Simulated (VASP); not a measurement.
# Ba2SO with PBE + D2: from relaxation to properties

What structure does Ba2SO take at this level, and what are its properties? The steps: first try, rough relaxation of the start cell, full relaxation (PBE + D2), single point with fields (PBE + D2), bands along the symmetry lines (PBE + D2), density of states (PBE + D2), electric field gradients (PBE + D2), elastic tensor by finite strains (PBE + D2) and band structure (HSE06). The cell is invented: it takes the structure of COD entry 5910030, BaO (space group 225 there), with some of its atoms replaced by other elements, volume scaled by an estimate. It may not be a known or stable phase.

Program: VASP 6.6.1. Level of theory: PBE with D2; plane waves and PAW (Ba_sv, S, O), in the first sound run; inputs show where later runs differ. Results are calculated unless marked as measured.

Most raw output is cut from this account.

## 1. Starting point

Before any relaxation, the start is as follows. Symmetry: P4/mmm, No. 123, tetragonal system. The conventional cell has a = 4.145 Å, b = 4.145 Å, c = 5.862 Å, α = 90.00°, β = 90.00°, γ = 90.00°. Nearest to Ba lie 4 S at 2.93 Å and 2 O at 2.93 Å. Ba has 4 O at 2.93 Å and 2 S at 2.93 Å nearest. Nearest to S lie 6 Ba at 2.93 Å. Nearest to O lie 6 Ba at 2.93 Å. It derives from BaO. it takes the structure of COD entry 5910030, BaO (space group 225 there), with some of its atoms replaced by other elements, volume scaled by an estimate. Farther neighbours and most contacts between anions are not listed.

## 2. First try

This run is made with a changed input; what comes of it follows.

File INCAR:

```
SYSTEM = Ba2SO
PREC = Normal
ENCUT = 250
EDIFF = 1E-06
NELM = 68
ISMEAR = -1
SIGMA = 0.05
LREAL = .FALSE.
ALGO = Normal
GGA = PE
IVDW = 10
NBANDS = 22
LORBIT = 11
LWAVE = .FALSE.
LCHARG = .FALSE.
KPAR = 2
IBRION = 2
NSW = 30
ISIF = 3
EDIFFG = -0.01
```

File POSCAR:

```
Ba2SO
1.0
    4.1452280000      0.0000000000      0.0000000000
    0.0000000000      4.1452280000      0.0000000000
    0.0000000000      0.0000000000      5.8622380000
Ba S O
2 1 1
Direct
    0.5000000000      0.5000000000      0.5000000000
    0.0000000000      0.0000000000      0.0000000000
    0.0000000000      0.0000000000      0.5000000000
    0.5000000000      0.5000000000      0.0000000000
```

File KPOINTS:

```
Automatic mesh
0
Gamma
6 6 4
0 0 0
```

Potentials, in the order of the species: Ba_sv, S and O (PBE family, release 64).

Command:

```
> mpirun -np 2 vasp_std
```

The job ended after 44 s (2 MPI ranks of Intel Xeon Platinum 8488C (Sapphire Rapids), shared host; peak memory 0.26 GiB; 86 s of CPU time).

The run converged, but on settings that are not sound, so its numbers are not to be trusted.

The fault in the input: cell relaxed at a low cutoff (ENCUT = 250 and PREC = "Normal"). Relax cells at about 1.3 times the default cutoff with PREC = Accurate.

## 3. Rough relaxation of the start cell

The start is only an estimate, so a cheap relaxation brings it near a minimum before any careful run.

File INCAR:

```
SYSTEM = Ba2SO
PREC = Normal
ENCUT = 520
EDIFF = 1E-05
NELM = 60
ISMEAR = -1
SIGMA = 0.05
LREAL = .FALSE.
ALGO = Fast
GGA = PE
IVDW = 10
NBANDS = 22
LORBIT = 11
LWAVE = .FALSE.
LCHARG = .FALSE.
KPAR = 2
IBRION = 2
NSW = 40
ISIF = 3
EDIFFG = -0.04
```

POSCAR is that of step 2.

File KPOINTS:

```
Automatic mesh
0
Gamma
4 4 3
0 0 0
```

Command:

```
> mpirun -np 2 vasp_std
```

Wall time 29 s (2 MPI ranks); peak memory 0.33 GiB.

The gap is read on the k-mesh alone, so it is an upper bound where the band edges lie off the mesh. Harder data sets than Ba_sv exist (the GW ones), and pressures, volumes and forces can shift noticeably with them. This relaxation is a rough one on cheap settings, only to bring the start near its minimum. The run keeps the 16 symmetry operations of its start, so it cannot find a distortion of lower symmetry.

Relaxation path:

| step | energy less that of the first step (eV) | largest force (eV/Å) | pressure (GPa) | volume (Å³) |
| --- | --- | --- | --- | --- |
| 1 | 0.0000 | 0.0000 | -5.30 | 100.73 |
| 2 | -0.0941 | 0.0000 | 4.13 | 89.08 |
| 3 | -0.1421 | 0.0000 | -0.13 | 92.99 |

| conventional cell, symmetrised | before | after | change |
| --- | --- | --- | --- |
| a (Å) | 4.145 | 4.034 | -2.7 % |
| b (Å) | 4.145 | 4.034 | -2.7 % |
| c (Å) | 5.862 | 5.713 | -2.5 % |
| volume (Å³/atom) | 25.18 | 23.25 | -7.7 % |

Final coordinates:

```xyz
4
Lattice="4.0342 0.0000 0.0000 0.0000 4.0342 0.0000 0.0000 0.0000 5.7134" Properties=species:S:1:pos:R:3 pbc="T T T"
Ba    2.0171    2.0171    2.8567
Ba    0.0000    0.0000    0.0000
S     0.0000    0.0000    2.8567
O     2.0171    2.0171    0.0000
```

A gap read on the k-mesh alone can miss the band edges.

Numbers from this step:

* electrons: 32
* bands: 22
* irreducible k-points: 12
* symmetry operations: 16
* free energy (TOTEN): -26.70 eV
* Fermi energy: 3.349 eV
* pressure: -0.1255 GPa
* metallic: no
* valence top at k: 0.5, 0.5, 0
* conduction bottom at k: 0, 0, 0
* least direct gap at k: 0, 0, 0
* SCF cycles over all ionic steps: 37
* gap on the k-mesh: 1.219 eV
* least direct gap on the k-mesh: 1.242 eV

It ends with forces that vanish by symmetry and a pressure of -0.13 GPa.

## 4. Full relaxation (PBE + D2)

Properties are meant for the cell that this level of theory prefers, so cell and atoms are relaxed first (ISIF = 3) until forces and stress are small; EDIFFG sets the threshold.

File INCAR:

```
SYSTEM = Ba2SO
PREC = Accurate
ENCUT = 520
EDIFF = 1E-06
NELM = 100
ISMEAR = -1
SIGMA = 0.05
LREAL = .FALSE.
ALGO = Normal
GGA = PE
IVDW = 10
NBANDS = 22
LORBIT = 11
LWAVE = .FALSE.
LCHARG = .FALSE.
KPAR = 2
IBRION = 2
NSW = 60
ISIF = 3
EDIFFG = -0.01
```

File POSCAR:

```
Ba2SO
1.0
    4.0342175021      0.0000000000      0.0000000000
    0.0000000000      4.0342175021      0.0000000000
    0.0000000000      0.0000000000      5.7134097153
Ba S O
2 1 1
Direct
    0.5000000000      0.5000000000      0.5000000000
    0.0000000000      0.0000000000      0.0000000000
    0.0000000000      0.0000000000      0.5000000000
    0.5000000000      0.5000000000      0.0000000000
```

File KPOINTS:

```
Automatic mesh
0
Gamma
6 6 4
0 0 0
```

Command:

```
> mpirun -np 2 vasp_std
```

The job ended after 63 s (2 MPI ranks; peak memory 0.45 GiB).

Little changed from the start: no atom moved by 0.005 Å and no cell edge by 0.1 %.

Numbers from this step:

```yaml
irreducible_k_points: 30
free_energy_toten: -26.72 eV
fermi_energy: 3.366 eV
pressure: 0.02813 GPa
scf_cycles_over_all_ionic_steps: 27
gap_on_the_k_mesh: 1.216 eV
least_direct_gap_on_the_k_mesh: 1.237 eV
```

It ends with forces that vanish by symmetry and a pressure of 0.03 GPa.

## 5. Single point with fields (PBE + D2)

The relaxed cell gets a fresh self-consistent run, on a basis set for its own volume, to fix the density and to check the remaining stress.

Changes to INCAR since step 4:

```diff
@@ -14,7 +14,5 @@
 LWAVE = .FALSE.
-LCHARG = .FALSE.
-KPAR = 2
-IBRION = 2
-NSW = 60
-ISIF = 3
-EDIFFG = -0.01
+LCHARG = .TRUE.
+ISIF = 2
+LELF = .TRUE.
+LVHAR = .TRUE.
```

File POSCAR:

```
Ba2SO
1.0
    4.0317793806      0.0000000000      0.0000000000
    0.0000000000      4.0317793806      0.0000000000
    0.0000000000      0.0000000000      5.7089269196
Ba S O
2 1 1
Direct
    0.5000000000      0.5000000000      0.5000000000
    0.0000000000      0.0000000000      0.0000000000
    0.0000000000      0.0000000000      0.5000000000
    0.5000000000      0.5000000000      0.0000000000
```

KPOINTS is that of step 4.

Command:

```
> mpirun -np 2 vasp_std
```

The job ended after 34 s (2 MPI ranks; peak memory 0.35 GiB).

Numbers from this step:

- SCF cycles: 14
- Fermi energy: 3.367 eV
- pressure: -0.003412 GPa

Valence electrons inside each PAW sphere by angular momentum. Sphere charges, by row:

| atom | s (e) | p (e) | d (e) | tot (e) |
| --- | --- | --- | --- | --- |
| Ba1 | 2.033 | 5.644 | 0.457 | 8.133 |
| Ba2 | 2.022 | 5.631 | 0.372 | 8.025 |
| S3 | 1.341 | 2.572 | 0 | 3.914 |
| O4 | 1.558 | 3.343 | 0 | 4.901 |

Electrostatic potential energy in the ac plane at fractional y = 0.000, with atoms of Ba and S within 0.2 Å of it. With pseudopotentials it is smooth inside the atoms' cores, unlike the true potential.

Ten even steps from '0' (-72 eV) to '9' (2 eV), each cell a mean:
```
56788999998766
67789999998876
78889999999888
88999999999988
99999999999999
99999999999999
67999999999987
12799999999952
00489999999710
00389999999710
01699999999830
56899999999975
99999999999999
99999999999999
89999999999999
88899999999888
77889999998877
56788999998776
55788999998765
```
Columns run along a (4.0 Å; values clipped at the 3rd and 97th percentile), rows up along c (5.7 Å). Atoms in or near the plane, at fractional coordinates: Ba at (0.00, 0.00), S at (0.00, 0.50).

Valence density in the ac plane at fractional y = 0.000, with atoms of Ba and S within 0.2 Å of it. It is the smooth field of the valence electrons, not physical close to the nuclei.

Ten even steps from '0' (0.0 e/Å³) to '9' (1.4 e/Å³), each cell a mean:
```
58962000003797
99841000002599
76420000001257
33110000000123
21100000000011
32110000000122
65320000001246
78631000002478
16852000012584
05852000013683
67741000002587
76421000001357
43210000000123
21100000000012
22100000000012
65310000000246
99631000001489
68962000003798
26972000014895
```
Columns run along a (4.0 Å), rows up along c (5.7 Å). Atoms in or near the plane, at fractional coordinates: Ba at (0.00, 0.00), S at (0.00, 0.50).

ELF in the ac plane at fractional y = 0.000, with atoms of Ba and S within 0.2 Å of it. It is the smooth field of the valence electrons, not physical close to the nuclei.

Ten even steps from '0' (0.02) to '9' (0.88), each cell a mean:
```
68996200038997
99995100027999
99862000003799
65320000001245
22110000001122
66653100024566
99986300147999
89997400158998
46998400159985
36998400159985
78997400158998
99997300148999
88774200025788
33221000001233
33210000000123
98751000002588
99984000016999
78996100028998
57997200039996
```
Columns run along a (4.0 Å), rows up along c (5.7 Å). Atoms in or near the plane, at fractional coordinates: Ba at (0.00, 0.00), S at (0.00, 0.50).

In this run the pressure is 0.00 GPa, small enough to go on.

## 6. Bands along the symmetry lines (PBE + D2)

Levels along the symmetry lines show where the bands peak and cross; KPOINTS_OPT computes them in the converged potential.

File INCAR:

```
SYSTEM = Ba2SO
PREC = Accurate
ENCUT = 520
EDIFF = 1E-06
NELM = 100
ISMEAR = -1
SIGMA = 0.05
LREAL = .FALSE.
ALGO = Normal
GGA = PE
IVDW = 10
NBANDS = 30
LORBIT = 11
LWAVE = .FALSE.
LCHARG = .FALSE.
KPAR = 2
```

POSCAR is that of step 5.

KPOINTS is that of step 5.

File KPOINTS_OPT:

```
Line mode
16
Line-mode
Reciprocal
  0.00000000   0.00000000   0.00000000 GAMMA
  0.00000000   0.50000000   0.00000000 X

  0.00000000   0.50000000   0.00000000 X
  0.50000000   0.50000000   0.00000000 M

  0.50000000   0.50000000   0.00000000 M
  0.00000000   0.00000000   0.00000000 GAMMA

  0.00000000   0.00000000   0.00000000 GAMMA
  0.00000000   0.00000000   0.50000000 Z

  0.00000000   0.00000000   0.50000000 Z
  0.00000000   0.50000000   0.50000000 R

  0.00000000   0.50000000   0.50000000 R
  0.50000000   0.50000000   0.50000000 A

  0.50000000   0.50000000   0.50000000 A
  0.00000000   0.00000000   0.50000000 Z

  0.00000000   0.50000000   0.00000000 X
  0.00000000   0.50000000   0.50000000 R

  0.50000000   0.50000000   0.00000000 M
  0.50000000   0.50000000   0.50000000 A
```

Command:

```
> mpirun -np 2 vasp_std
```

The job ended after 2.8 min (2 MPI ranks; peak memory 0.52 GiB; 5.5 min of CPU time).

Numbers from this step:

```
bands                             : 30
pressure                          : -0.006200 GPa
least gap on mesh and path        : 1.216 eV
least direct gap on mesh and path : 1.237 eV
```

Electronic bands along the path, in eV, zero at the valence-band top; v1 is the highest filled band, c1 the lowest empty one:

| point | v4 | v3 | v2 | v1 | c1 | c2 | c3 | c4 |
| --- | --- | --- | --- | --- | --- | --- | --- | --- |
| Γ | -0.34 | -0.06 | -0.06 | -0.02 | 1.22 | 3.75 | 3.84 | 3.84 |
| 0.47 of the way | -0.72 | -0.52 | -0.51 | -0.13 | 2.67 | 3.65 | 4.27 | 4.77 |
| X | -1.32 | -0.99 | -0.73 | -0.27 | 3.84 | 5.23 | 5.40 | 5.42 |
| 0.47 of the way | -0.70 | -0.57 | -0.57 | -0.18 | 2.44 | 2.74 | 6.10 | 6.24 |
| M | -0.17 | -0.03 | 0.00 | 0.00 | 1.39 | 1.39 | 5.61 | 6.43 |
| 0.47 of the way | -0.51 | -0.48 | -0.15 | -0.13 | 2.20 | 3.84 | 4.51 | 5.30 |
| Γ | -0.34 | -0.06 | -0.06 | -0.02 | 1.22 | 3.75 | 3.84 | 3.84 |
| 0.53 of the way | -0.45 | -0.45 | -0.11 | -0.11 | 1.41 | 3.60 | 4.35 | 4.62 |
| Z | -0.52 | -0.52 | -0.16 | -0.16 | 1.63 | 3.13 | 4.84 | 5.18 |
| 0.47 of the way | -1.53 | -1.09 | -0.81 | -0.61 | 3.09 | 4.01 | 5.84 | 6.11 |
| R | -2.44 | -1.39 | -1.23 | -1.10 | 5.09 | 5.53 | 6.49 | 6.64 |
| 0.47 of the way | -1.47 | -1.09 | -0.82 | -0.69 | 4.50 | 4.52 | 5.27 | 5.60 |
| A | -0.44 | -0.44 | -0.14 | -0.14 | 3.59 | 3.59 | 4.93 | 4.93 |
| 0.47 of the way | -1.12 | -1.11 | -0.70 | -0.25 | 4.06 | 4.85 | 5.42 | 5.79 |
| Z | -0.52 | -0.52 | -0.16 | -0.16 | 1.63 | 3.13 | 4.84 | 5.18 |
| jump to X | -1.32 | -0.99 | -0.73 | -0.27 | 3.84 | 5.23 | 5.40 | 5.42 |
| 0.47 of the way | -1.80 | -1.25 | -1.04 | -0.73 | 4.40 | 5.11 | 5.91 | 6.04 |
| R | -2.44 | -1.39 | -1.23 | -1.10 | 5.09 | 5.53 | 6.49 | 6.64 |
| jump to M | -0.17 | -0.03 | 0.00 | 0.00 | 1.39 | 1.39 | 5.61 | 6.43 |
| 0.53 of the way | -0.35 | -0.35 | -0.08 | -0.08 | 2.32 | 2.32 | 6.12 | 6.66 |
| A | -0.44 | -0.44 | -0.14 | -0.14 | 3.59 | 3.59 | 4.93 | 4.93 |

Of the projections kept (Ba, S, O), the largest for each band there; the rest of the weight can lie on other orbitals:

| point | v4 | v3 | v2 | v1 | c1 | c2 | c3 | c4 |
| --- | --- | --- | --- | --- | --- | --- | --- | --- |
| Γ | S 0.71 | O 0.88 | O 0.88 | O 0.78 | Ba 1.00 | Ba 0.71 | Ba 1.00 | Ba 1.00 |
| X | O 0.83 | O 0.86 | S 0.69 | O 0.85 | Ba 0.76 | Ba 0.72 | Ba 0.65 | Ba 1.00 |
| M | S 0.72 | O 0.93 | O 0.86 | O 0.86 | Ba 1.00 | Ba 1.00 | Ba 0.85 | Ba 1.00 |
| Γ | S 0.71 | O 0.88 | O 0.88 | O 0.78 | Ba 1.00 | Ba 0.71 | Ba 1.00 | Ba 1.00 |
| Z | S 0.83 | S 0.83 | O 0.93 | O 0.93 | Ba 1.00 | Ba 1.00 | Ba 0.82 | Ba 1.00 |
| R | S 0.72 | O 0.75 | O 0.79 | O 0.84 | Ba 0.56 | Ba 0.61 | Ba 0.94 | Ba 0.84 |

The path finds the gap of the mesh within 0.02 eV, so the mesh comes close to both band edges.

## 7. Density of states (PBE + D2)

Here the states are counted by energy and projected on the atoms. The mesh is finer than in the run before.

Changes to INCAR since step 6:

```diff
@@ -5,3 +5,3 @@
 NELM = 100
-ISMEAR = -1
+ISMEAR = -5
 SIGMA = 0.05
@@ -16 +16,2 @@
 KPAR = 2
+NEDOS = 2001
```

POSCAR is that of step 6.

File KPOINTS:

```
Automatic mesh
0
Gamma
8 8 6
0 0 0
```

Command:

```
> mpirun -np 2 vasp_std
```

Run time: 99 s. Hardware: 2 MPI ranks; peak memory 0.56 GiB; 3.3 min of CPU time.

Numbers from this step:

| Property | Result |
| --- | --- |
| irreducible k-points | 60 |
| Fermi energy | 2.723 eV |
| pressure | -0.02642 GPa |

The density of states has structure finer than the step of the table below, so its rows give means over 1 eV, whole bins alone (the curve runs from -12.0 to 6.64 eV). Peaks (eV: height): total -10.8: 15.9, -10.7: 18.4, -10.6: 21.7, -0.9: 9.10; O p -0.9: 3.24, -0.3: 4.37; S p -2.2: 1.39, -0.7: 1.50; Ba d -0.9: 0.629, 3.8: 0.854, 6.0: 2.01; Ba p -10.8: 13.8, -10.7: 16.3, -10.6: 19.9.

States under -12.0 eV and over 6.6 eV are left out. Table of density of states by energy, zero at the valence-band top; means over each step; values in states/eV/cell:

| energy (eV) | total | O p | S p | Ba d | Ba p |
| --- | --- | --- | --- | --- | --- |
| -11 | 8.81 | 0.0230 | 0.0409 | 0.00855 | 7.78 |
| -10 | 0.596 | 7.6e-5 | 0.00552 | 0.0101 | 0.305 |
| -9 | 1.34 | 1.9e-4 | 0.00868 | 0.0174 | 0.648 |
| -8 | 0.0339 | 0 | 1.4e-4 | 1.8e-4 | 0.0159 |
| -7 | 0 | 0 | 0 | 0 | 0 |
| -6 | 0 | 0 | 0 | 0 | 0 |
| -5 | 0 | 0 | 0 | 0 | 0 |
| -4 | 0 | 0 | 0 | 0 | 0 |
| -3 | 0.484 | 0.00291 | 0.177 | 0.0450 | 0.00810 |
| -2 | 2.69 | 0.0604 | 1.03 | 0.250 | 0.0985 |
| -1 | 6.22 | 1.92 | 1.14 | 0.397 | 0.320 |
| 0 | 2.60 | 1.33 | 0.142 | 0.0793 | 0.164 |
| 1 | 0.00791 | 6.4e-5 | 1.5e-4 | 0.00290 | 0 |
| 2 | 0.552 | 0.0101 | 0.0123 | 0.201 | 0.00110 |
| 3 | 1.21 | 0.0420 | 0.0312 | 0.436 | 0.00783 |
| 4 | 1.95 | 0.0958 | 0.0537 | 0.701 | 0.0198 |
| 5 | 2.42 | 0.123 | 0.0665 | 0.872 | 0.0365 |
| 6 | 3.87 | 0.180 | 0.110 | 1.59 | 0.0747 |

The gap on this mesh is 1.22 eV. In the top eV of the valence band the largest shares in the PAW spheres are O p 40 %, S p 13 % and Ba p 6 %. The rest lies in smaller channels or between the spheres.

## 8. Electric field gradients (PBE + D2)

Field gradients probe how far the charge around each nucleus departs from cubic symmetry; LASPH keeps the non-spherical terms inside the spheres.

File INCAR:

```
SYSTEM = Ba2SO
PREC = Accurate
ENCUT = 520
EDIFF = 1E-07
NELM = 100
ISMEAR = -1
SIGMA = 0.05
LREAL = .FALSE.
ALGO = Normal
GGA = PE
IVDW = 10
NBANDS = 22
LORBIT = 11
LWAVE = .FALSE.
LCHARG = .FALSE.
KPAR = 2
LEFG = .TRUE.
LASPH = .TRUE.
```

POSCAR is that of step 7.

File KPOINTS:

```
Automatic mesh
0
Gamma
6 6 4
0 0 0
```

Command:

```
> mpirun -np 2 vasp_std
```

It took 39 s on 2 MPI ranks; peak memory 0.43 GiB.

Numbers from this step:

- SCF cycles: 16
- bands: 22
- irreducible k-points: 30
- Fermi energy: 3.367 eV
- pressure: -5.23e-4 GPa
- gap on the k-mesh: 1.217 eV
- least direct gap on the k-mesh: 1.238 eV

Electric field gradients, by row:

| atom | Vxx (V/Å²) | Vyy (V/Å²) | Vzz (V/Å²) | asymmetry |
| --- | --- | --- | --- | --- |
| Ba1 | -61.88 | -61.88 | 123.8 | 0 |
| Ba2 | 59.02 | 59.02 | -118 | 0 |
| S3 | 0.963 | 0.963 | -1.926 | 0 |
| O4 | -0.793 | -0.793 | 1.586 | 0 |

The largest gradient, 123.77 V/Å², sits on Ba1; times the quadrupole moment of a nucleus that has one, it gives the coupling that NMR and NQR see.

## 9. Elastic tensor by finite strains (PBE + D2)

IBRION = 6 with ISIF = 3 strains the cell both ways at fixed fractional positions, and adds the ions' share afterwards from the force constants. Stress converges slowly with the basis, so the cutoff is raised.

Changes to INCAR since step 8:

```diff
@@ -2,3 +2,3 @@
 PREC = Accurate
-ENCUT = 520
+ENCUT = 560
 EDIFF = 1E-07
@@ -16,3 +16,6 @@
 KPAR = 2
-LEFG = .TRUE.
-LASPH = .TRUE.
+IBRION = 6
+NFREE = 2
+POTIM = 0.015
+ISIF = 3
+NSW = 1
```

POSCAR is that of step 8.

KPOINTS is that of step 8.

Command:

```
> mpirun -np 2 vasp_std
```

Elapsed: 16 min, on 2 MPI ranks; peak memory 0.78 GiB.

The last energy, forces, stress and levels in OUTCAR belong to the last displaced cell, not to the cell of POSCAR. With imaginary modes the cell is no minimum, so the ionic parts of its dielectric, piezoelectric and elastic tensors have no meaning.

This step gave:

```
pressure of the cell      : -0.002604 GPa
largest force of the cell : 0 eV/Å
mechanically stable       : yes
bulk modulus (Voigt)      : 85.86 GPa
shear modulus (Voigt)     : 54.03 GPa
bulk modulus (Hill)       : 85.86 GPa
shear modulus (Hill)      : 41.14 GPa
Young's modulus           : 106.4 GPa
Poisson's ratio           : 0.2934
```

Elastic constants with relaxed ions, Voigt order xx yy zz yz xz xy (GPa):

```
141.4 101.8  14.7   0.0   0.0   0.0
101.8 141.4  14.7   0.0   0.0   0.0
 14.7  14.7 227.4   0.0   0.0   0.0
  0.0   0.0   0.0  18.6   0.0   0.0
  0.0   0.0   0.0   0.0  18.6   0.0
  0.0   0.0   0.0   0.0   0.0 106.7
```

Transverse limit, no LO-TO splitting. The modes at Γ (shares of kinetic energy by element, %) (negative means imaginary):

| mode | frequency (cm⁻¹) | symmetry | Ba % | S % | O % |
| --- | --- | --- | --- | --- | --- |
| 1 | -108.6 | A2u | 41 | 8 | 52 |
| 2 | -92.5 | Eu | 24 | 2 | 74 |
| 3 | -92.5 | Eu | 24 | 2 | 74 |
| 4 | -0.6 | acoustic | 85 | 10 | 5 |
| 5 | -0.6 | acoustic | 85 | 10 | 5 |
| 6 | -0.2 | acoustic | 85 | 10 | 5 |
| 7 | 41.6 | Eu | 64 | 15 | 21 |
| 8 | 41.6 | Eu | 64 | 15 | 21 |
| 9 | 118.6 | A2u | 42 | 15 | 43 |
| 10 | 263.6 | Eu | 28 | 72 | 0 |
| 11 | 263.6 | Eu | 28 | 72 | 0 |
| 12 | 284.6 | A2u | 33 | 67 | 0 |

Displacements in mode 1 (-108.6 cm⁻¹), the largest set to 1:
```
Ba1  0.00  0.00 -0.28
Ba2  0.00  0.00  0.10
S3   0.00  0.00  0.27
O4   0.00  0.00  1.00
```

Displacements in mode 8 (41.6 cm⁻¹), the largest set to 1:
```
Ba1 -0.40  0.07  0.00
Ba2  0.44 -0.08  0.00
S3  -0.60  0.11  0.00
O4   1.00 -0.18  0.00
```

B/G is 2.09, which by Pugh's rule of thumb (1.75) points to a ductile solid. With the density of 5.77 g/cm³ the Hill moduli give sound speeds of 4.94 km/s (longitudinal) and 2.67 km/s (transverse), and from their mean a Debye temperature of 311 K.

## 10. A semilocal run for the hybrid's start

This step: PBE; plane waves and PAW (Ba_sv, S, O); invented cell (VASP 6.6.1).

A hybrid converges badly from random orbitals, so a cheap semilocal run writes a WAVECAR on the same mesh first.

File INCAR:

```
SYSTEM = Ba2SO
PREC = Accurate
ENCUT = 520
EDIFF = 1E-05
NELM = 100
ISMEAR = -1
SIGMA = 0.05
LREAL = .FALSE.
ALGO = Normal
GGA = PE
NBANDS = 22
LORBIT = 11
LWAVE = .TRUE.
LCHARG = .FALSE.
KPAR = 2
```

POSCAR is that of step 9.

File KPOINTS:

```
Automatic mesh
0
Gamma
4 4 3
0 0 0
```

Command:

```
> mpirun -np 2 vasp_std
```

Elapsed: 16 s, on 2 MPI ranks; peak memory 0.38 GiB.

At this level the cell is under a pressure of 16.6 GPa, so at these settings it is away from equilibrium.

Numbers from this step:

| Quantity | Value |
| --- | --- |
| SCF cycles | 14 |
| irreducible k-points | 12 |
| free energy (TOTEN) | -20.28 eV |
| Fermi energy | 3.358 eV |
| pressure | 16.58 GPa |
| gap on the k-mesh | 1.213 eV |
| least direct gap on the k-mesh | 1.234 eV |

[end of part 1 of 2]

[Lines on the potential files, build, host, timing and source positions are cut from VASP's logs without a mark.]

[Logs are printed without paths, hosts, clocks, repeated set-up lines and the standing remarks that a program may print on its own settings, such as how far it seeks lower states.]

[Hosts, paths, dates, database ids (printed as entryN), source tags and the programs' standing remarks are cut or masked in the printed files.]

[A measured line is paired with the nearest computed mode of its activity, which favours agreement.]

[In band tables of VASP the shares of atoms and orbitals are scaled to a sum of 1 inside the atoms' spheres.]
